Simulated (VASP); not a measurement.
Wanted: the native input for a VASP 6.6.1 run.

* Task: single point
* Functional: PBE
* Potentials or basis: VASP PAW PBE potentials, release 64 (Rh_pv, Ge_d)
* Cutoff: 520 eV
* k mesh: 2 × 3 × 2
* Occupations: gaussian, width 0.1 eV
* Spin: no spin polarisation
* Dipole correction: no
* Further INCAR settings: LREAL = Auto; ALGO = Fast; EDIFF = 1e-06; NBANDS = 122

The structure of Ge8Rh7 (a cell with a defect) lies in POSCAR:

```
Ge8Rh7
1.0
    6.4902524500      0.0000000000      0.0000000000
    0.0000000000      5.7090183600      0.0000000000
    0.0000000000      0.0000000000      6.5102841000
Rh Ge
7 8
Direct
    0.2076179641      0.0063718485      0.1176288144
    0.9999857556      0.9990370744      0.4995734364
    0.6858398859      0.5054352286      0.3687424332
    0.2943495672      0.5073641066      0.0909064783
    0.7930386437      0.9929365510      0.8823822297
    0.7059916444      0.4919908858      0.9098139050
    0.3146655721      0.4939122319      0.6317727363
    0.5591235515      0.1907170255      0.1353473960
    0.3955744433      0.8204303620      0.4012867887
    0.0698955863      0.3578627482      0.3427566241
    0.9181815416      0.7422074572      0.1609634824
    0.6045579937      0.1789570353      0.5991368334
    0.4414307490      0.8085298923      0.8651084827
    0.0824385498      0.2569261312      0.8392042369
    0.9304393083      0.6411815078      0.6580001632
```

The input as run:

INCAR

```
SYSTEM = Ge8Rh7
PREC     = Accurate       ! precision mode
ENCUT    = 520            ! plane-wave cutoff, eV
EDIFF    = 1E-6           ! SCF threshold, eV
ISMEAR   = 0              ! smearing method
SIGMA    = 0.1            ! smearing width, eV
LREAL    = Auto         
LASPH    = .TRUE.         ! aspherical terms in the spheres
NELM     = 100            ! most SCF steps
ALGO     = Fast           ! electronic algorithm
ISIF     = 2              ! what is computed and relaxed
LWAVE    = .FALSE.        ! write WAVECAR
LCHARG   = .FALSE.        ! write CHGCAR
GGA      = PE             ! functional
NBANDS   = 122            ! bands
```

KPOINTS

```
Automatic mesh
0
G
  2 3 2
  0 0 0
```

Potentials or basis: VASP PAW PBE potentials, release 64 (Rh_pv, Ge_d).

The run is started by

```sh
$ cat potpaw_PBE.64/Rh_pv/POTCAR potpaw_PBE.64/Ge_d/POTCAR > POTCAR
$ mpirun -np 1 vasp_std > vasp.out
```

It gave:

```json
{"Pressure": "4.0 GPa", "Largest force": "0.023 eV/Å", "Band gap on the k mesh": "none (metal or under the smearing width)"}
```

Caveat: the k mesh is coarse (spacing up to 0.48 Å⁻¹), so the values aren't converged.

Run time: 6.7 min on 1 thread of Intel(R) Xeon(R) Platinum 8488C (Sapphire Rapids), with other jobs on the host, peak memory 0.39 GiB.
